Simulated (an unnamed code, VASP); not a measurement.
# Cross-check of TiAl between VASP and the unnamed code

Aim: how closely do two programs agree when they are given the same cell, functional and k mesh? The cell is taken from a series of runs on this material, whose earlier steps may have relaxed, scaled, displaced or heated it; both programs get it as it stands.

Program: the unnamed code. Level of theory: plane waves, with VASP 6.6.1 beside it; PBEsol. Results are calculated unless marked as measured.

## 1. Set-up

Symmetry: Pm-3m, No. 221, cubic system. The conventional cell has a = 3.187 Å, b = 3.187 Å, c = 3.187 Å, α = 90.00°, β = 90.00°, γ = 90.00°. Nearest to Ti lie 8 Al at 2.76 Å. Nearest to Al lie 8 Ti at 2.76 Å. Farther neighbours are not listed.

## 2. VASP: zone-centre phonons, PBEsol

Second derivatives magnify differences that forces hide, and they need a tight electronic threshold.

Lines of VASP's logs that name or quote its potential files are left out.

INCAR

```
SYSTEM = TiAl
PREC = Accurate
ENCUT = 500
EDIFF = 1E-08
NELM = 120
ISMEAR = 1
SIGMA = 0.2
LREAL = .FALSE.
ALGO = Normal
GGA = PS
NBANDS = 13
LASPH = .TRUE.
LORBIT = 11
LWAVE = .FALSE.
LCHARG = .FALSE.
ISIF = 2
IBRION = 8
GGA_COMPAT = .FALSE.
KPAR = 2
```

POSCAR

```
TiAl
1.0
    3.1869188023      0.0000000000      0.0000000000
    0.0000000000      3.1869188023      0.0000000000
    0.0000000000      0.0000000000      3.1869188023
Ti Al
1 1
Direct
    0.5000000000      0.5000000000      0.5000000000
    0.0000000000      0.0000000000      0.0000000000
```

KPOINTS

```
Automatic mesh
0
Gamma
16 16 16
0 0 0
```

Potentials, in the order of the species: Ti_sv and Al (PBE family, release 64).

On the command line:

```sh
$ mpirun -np 2 vasp_std
```

Numbers of over 12 decimals in the logs are rounded to 6 here.

What it wrote:

```text
[banner, memory and clock lines left out]
running    2 mpi-ranks, on    1 nodes
 distrk:  each k-point on    1 cores,    2 groups
 distr:  one band on    1 cores,    1 groups

 POSCAR found type information on POSCAR TiAl
 POSCAR found :  2 types and       2 ions
|                                                                             |
|               ----> ADVICE to this user running VASP <----                  |
|                                                                             |
|     You enforced a specific xc type in the INCAR file but a different       |
|     [... a line on the potential file left out ...]
|     I HOPE YOU KNOW WHAT YOU ARE DOING!                                     |
|                                                                             |

 LDA part: xc-table for (Slater+PW92), standard interpolation
 POSCAR, INCAR and KPOINTS ok, starting setup
 FFT: planning ... GRIDC
 FFT: planning ... GRID_SOFT
 FFT: planning ... GRID
 WAVECAR not read
 entering main loop
       N       E                     dE             d eps       ncg     rms          rms(c)
DAV:   1     0.105351320893E+03    0.10535E+03   -0.71837E+03  4290   0.112E+03
DAV:   2    -0.479042508372E+01   -0.11014E+03   -0.10670E+03  4385   0.315E+02
DAV:   3    -0.140752093882E+02   -0.92848E+01   -0.90037E+01  7646   0.798E+01
DAV:   4    -0.147175230305E+02   -0.64231E+00   -0.64044E+00  5291   0.164E+01
DAV:   5    -0.147360669761E+02   -0.18544E-01   -0.18539E-01  6031   0.290E+00    0.101E+01
DAV:   6    -0.130438765117E+02    0.16922E+01   -0.73251E+00  4990   0.341E+01    0.294E+00
DAV:   7    -0.129727948859E+02    0.71082E-01   -0.61131E-01  4886   0.957E+00    0.174E+00
DAV:   8    -0.129615128870E+02    0.11282E-01   -0.69245E-02  5378   0.280E+00    0.570E-01
DAV:   9    -0.129579867105E+02    0.35262E-02   -0.16045E-02  4982   0.172E+00    0.172E-01
DAV:  10    -0.129581248795E+02   -0.13817E-03   -0.39898E-04  5172   0.207E-01    0.994E-02
DAV:  11    -0.129580999655E+02    0.24914E-04   -0.28876E-04  5517   0.190E-01    0.156E-02
DAV:  12    -0.129581003813E+02   -0.41583E-06   -0.14620E-05  5111   0.317E-02    0.104E-02
DAV:  13    -0.129581000536E+02    0.32775E-06   -0.11060E-06  4800   0.113E-02    0.659E-03
DAV:  14    -0.129580999287E+02    0.12492E-06   -0.46494E-07  5603   0.804E-03    0.126E-03
DAV:  15    -0.129580999425E+02   -0.13879E-07   -0.11680E-08  4239   0.107E-03    0.110E-03
DAV:  16    -0.129580999328E+02    0.97539E-08   -0.10883E-08  4085   0.113E-03
   1 F= -.12958100E+02 E0= -.12957091E+02  d E =-.302606E-02
 Linear response reoptimize wavefunctions to high precision
DAV:   1    -0.129580999362E+02   -0.34372E-08   -0.76932E-10  3957   0.299E-04
DAV:   2    -0.129580999363E+02   -0.35016E-10   -0.55797E-11  2275   0.708E-05
 Linear response DOF=           2
 Linear response progress:
  Degree of freedom:   1/  2
       N       E                     dE             d eps       ncg     rms          rms(c)
RMM:   1    -0.687808195875E+00   -0.68781E+00    0.19052E+01 10774   0.156E+02
RMM:   2    -0.638197354530E+00    0.49611E-01   -0.37175E-01 17299   0.513E+00    0.204E-01
RMM:   3    -0.636537139064E+00    0.16602E-02   -0.19516E-02 19550   0.125E+00    0.981E-02
RMM:   4    -0.637198180570E+00   -0.66104E-03   -0.15249E-02 22121   0.601E-01    0.290E-02
RMM:   5    -0.638499433226E+00   -0.13013E-02   -0.98659E-04 22596   0.175E-01    0.129E-02
RMM:   6    -0.638977285404E+00   -0.47785E-03   -0.22227E-04 22784   0.684E-02    0.453E-03
RMM:   7    -0.639142831575E+00   -0.16555E-03   -0.30676E-05 23853   0.247E-02    0.902E-04
RMM:   8    -0.639175689807E+00   -0.32858E-04   -0.11153E-05 24393   0.106E-02    0.257E-04
RMM:   9    -0.639182382059E+00   -0.66923E-05   -0.56342E-06 24485   0.462E-03    0.169E-04
RMM:  10    -0.639192196390E+00   -0.98143E-05   -0.41620E-06 23050   0.270E-03    0.102E-04
RMM:  11    -0.639188873512E+00    0.33229E-05   -0.31512E-06 23087   0.166E-03    0.321E-05
RMM:  12    -0.639189387574E+00   -0.51406E-06   -0.24938E-06 25300   0.113E-03    0.307E-05
RMM:  13    -0.639188911293E+00    0.47628E-06   -0.20717E-06 23902   0.864E-04    0.502E-05
RMM:  14    -0.639190238303E+00   -0.13270E-05   -0.17156E-06 21359   0.709E-04    0.246E-05
[...]
RMM:  22    -0.639191505487E+00    0.29885E-07   -0.40726E-07 21968   0.206E-04    0.733E-06
RMM:  23    -0.639191581143E+00   -0.75657E-07   -0.35022E-07 25670   0.194E-04    0.250E-06
RMM:  24    -0.639191692454E+00   -0.11131E-06   -0.29730E-07 26282   0.173E-04    0.415E-06
RMM:  25    -0.639191723741E+00   -0.31287E-07   -0.25222E-07 20957   0.142E-04    0.399E-06
RMM:  26    -0.639191692173E+00    0.31568E-07   -0.21447E-07 15322   0.125E-04    0.281E-06
RMM:  27    -0.639191674723E+00    0.17451E-07   -0.17945E-07 16114   0.111E-04    0.215E-06
RMM:  28    -0.639191678041E+00   -0.33188E-08   -0.14712E-07 14306   0.976E-05    0.217E-06
RMM:  29    -0.639191664823E+00    0.13218E-07   -0.12529E-07 12808   0.866E-05    0.247E-06
 first order change of Fermi-energy   0.17176E-02
 force on displaced ion       1 direction 1 :  -6.048   0.000  -0.000
 Linear response progress:
  Degree of freedom:   2/  2
       N       E                     dE             d eps       ncg     rms          rms(c)
RMM:   1    -0.606499908240E-02   -0.60650E-02    0.19824E-04 18293   0.109E+00
RMM:   2    -0.591645570576E-02    0.14854E-03   -0.75615E-04 20279   0.184E-01    0.526E-02
RMM:   3    -0.594292420992E-02   -0.26469E-04   -0.18923E-04 20727   0.829E-02    0.275E-02
RMM:   4    -0.605768587583E-02   -0.11476E-03   -0.83219E-05 21112   0.562E-02    0.631E-03
RMM:   5    -0.606023957511E-02   -0.25537E-05   -0.10475E-05 22249   0.226E-02    0.201E-03
RMM:   6    -0.606478324113E-02   -0.45437E-05   -0.22458E-06 23976   0.887E-03    0.643E-04
RMM:   7    -0.606406721485E-02    0.71603E-06   -0.32457E-07 23325   0.329E-03    0.232E-04
RMM:   8    -0.606445594150E-02   -0.38873E-06   -0.81452E-08 23430   0.141E-03    0.131E-04
RMM:   9    -0.606466211518E-02   -0.20617E-06   -0.25881E-08 23479   0.642E-04    0.654E-05
RMM:  10    -0.606448369288E-02    0.17842E-06   -0.73355E-09 23059   0.304E-04    0.175E-05
RMM:  11    -0.606448444928E-02   -0.75640E-09   -0.46662E-09 25124   0.113E-04    0.237E-05
 first order change of Fermi-energy  -0.36707E-03
 force on displaced ion       2 direction 1 :  -6.041   0.000   0.000
 Linear response finished
```

Parts of OUTCAR (step 2):

```text
ion  position               nearest neighbor table
   1  0.500  0.500  0.500-   2 2.76   2 2.76   2 2.76   2 2.76   2 2.76   2 2.76   2 2.76   2 2.76

  LATTYP: Found a simple cubic cell.
 ALAT       =     3.1869188023

 Subroutine GETGRP returns: Found 48 space group operations
 (whereof 48 operations were pure point group operations)

The static configuration has the point symmetry O_h .

 Found    165 irreducible k-points:

   k-points           NKPTS =    165   k-points in BZ     NKDIM =    165   number of bands    NBANDS=     13

   dimension x,y,z NGX =    24 NGY =   24 NGZ =   24
   dimension x,y,z NGXF=    48 NGYF=   48 NGZF=   48

   ENCUT  =  500.0 eV  36.75 Ry    6.06 a.u.   5.81  5.81  5.81*2*pi/ulx,y,z

   NELECT =      15.0000    total number of electrons

 k-points in reciprocal lattice and weights: Automatic mesh
   0.00000000  0.00000000  0.00000000       0.000
   0.06250000  0.00000000  0.00000000       0.001
   0.12500000  0.00000000  0.00000000       0.001
   0.18750000  0.00000000  0.00000000       0.001
   0.25000000  0.00000000  0.00000000       0.001
   0.31250000  0.00000000  0.00000000       0.001
   0.37500000  0.00000000  0.00000000       0.001
   0.43750000  0.00000000  0.00000000       0.001
   0.50000000  0.00000000  0.00000000       0.001
[...]
0.50000000  0.50000000  0.43750000       0.001
   0.50000000  0.50000000  0.50000000       0.000

 average (electrostatic) potential at core
       1 -72.0654       2 -71.1976

  Total       -0.6540067     -0.6540067     -0.6540067      0.0000000      0.0000000      0.0000000
  in kB      -32.3727656    -32.3727656    -32.3727656      0.0000000      0.0000000      0.0000000
  external PRESSURE =     -32.3727656 kB  Pullay stress =       0.0000000 kB

  energy-cutoff  :      500.00
  volume of cell :       32.37
      direct lattice vectors                 reciprocal lattice vectors
     3.186918802  0.000000000  0.000000000     0.313782704  0.000000000  0.000000000
     0.000000000  3.186918802  0.000000000     0.000000000  0.313782704  0.000000000
     0.000000000  0.000000000  3.186918802     0.000000000  0.000000000  0.313782704

 POSITION                                       TOTAL-FORCE (eV/Angst)
 -----------------------------------------------------------------------------------
      1.59346      1.59346      1.59346         0.000000      0.000000      0.000000
      0.00000      0.00000      0.00000         0.000000      0.000000      0.000000
 -----------------------------------------------------------------------------------
    total drift:                                0.000000      0.000000     -0.000000

 Eigenvectors and eigenvalues of the dynamical matrix
 ----------------------------------------------------

   1 f  =    9.251616 THz    58.129618 2PiTHz  308.600693 cm-1    38.261592 meV
             X         Y         Z           dx          dy          dz
      1.593459  1.593459  1.593459     0.098165    0.591114    0.040054
      0.000000  0.000000  0.000000    -0.130701   -0.787030   -0.053329

   2 f  =    9.251616 THz    58.129618 2PiTHz  308.600693 cm-1    38.261592 meV
             X         Y         Z           dx          dy          dz
      1.593459  1.593459  1.593459     0.007659    0.039330   -0.599209
      0.000000  0.000000  0.000000    -0.010198   -0.052366    0.797808

   3 f  =    9.251616 THz    58.129618 2PiTHz  308.600693 cm-1    38.261592 meV
             X         Y         Z           dx          dy          dz
      1.593459  1.593459  1.593459     0.592420   -0.098457    0.001110
      0.000000  0.000000  0.000000    -0.788769    0.131090   -0.001478

   4 f/i=    0.002331 THz     0.014649 2PiTHz    0.077767 cm-1     0.009642 meV
             X         Y         Z           dx          dy          dz
      1.593459  1.593459  1.593459    -0.268886   -0.738572   -0.146817
      0.000000  0.000000  0.000000    -0.201952   -0.554718   -0.110270

   5 f/i=    0.002331 THz     0.014649 2PiTHz    0.077767 cm-1     0.009642 meV
             X         Y         Z           dx          dy          dz
      1.593459  1.593459  1.593459     0.383191   -0.000000   -0.701789
      0.000000  0.000000  0.000000     0.287803   -0.000000   -0.527092

   6 f/i=    0.002331 THz     0.014649 2PiTHz    0.077767 cm-1     0.009642 meV
             X         Y         Z           dx          dy          dz
      1.593459  1.593459  1.593459     0.648235   -0.306358    0.353949
      0.000000  0.000000  0.000000     0.486869   -0.230096    0.265840

 ELASTIC MODULI CONTR FROM IONIC RELAXATION (kBar)
 Direction    XX          YY          ZZ          XY          YZ          ZX
 --------------------------------------------------------------------------------
 XX           0.0000      0.0000      0.0000      0.0000      0.0000      0.0000
 YY           0.0000      0.0000      0.0000      0.0000      0.0000      0.0000
 ZZ           0.0000      0.0000      0.0000      0.0000      0.0000      0.0000
 XY           0.0000      0.0000      0.0000      0.0000      0.0000      0.0000
 YZ           0.0000      0.0000      0.0000      0.0000      0.0000      0.0000
 ZX           0.0000      0.0000      0.0000      0.0000      0.0000      0.0000
 --------------------------------------------------------------------------------
```

This run has no spin polarisation. Its electron count is odd, so without a moment it is a metal by construction.

[end of part 1 of 2]

[Lines on the potential files, build, host, timing and source positions are cut from VASP's logs without a mark.]

[Logs are printed without paths, hosts, clocks, repeated set-up lines and the standing remarks that a program may print on its own settings, such as how far it seeks lower states.]

[Hosts, paths, dates, database ids (printed as entryN), source tags and the programs' standing remarks are cut or masked in the printed files.]

[VASP runs that did not converge can be left out without a line of their own.]
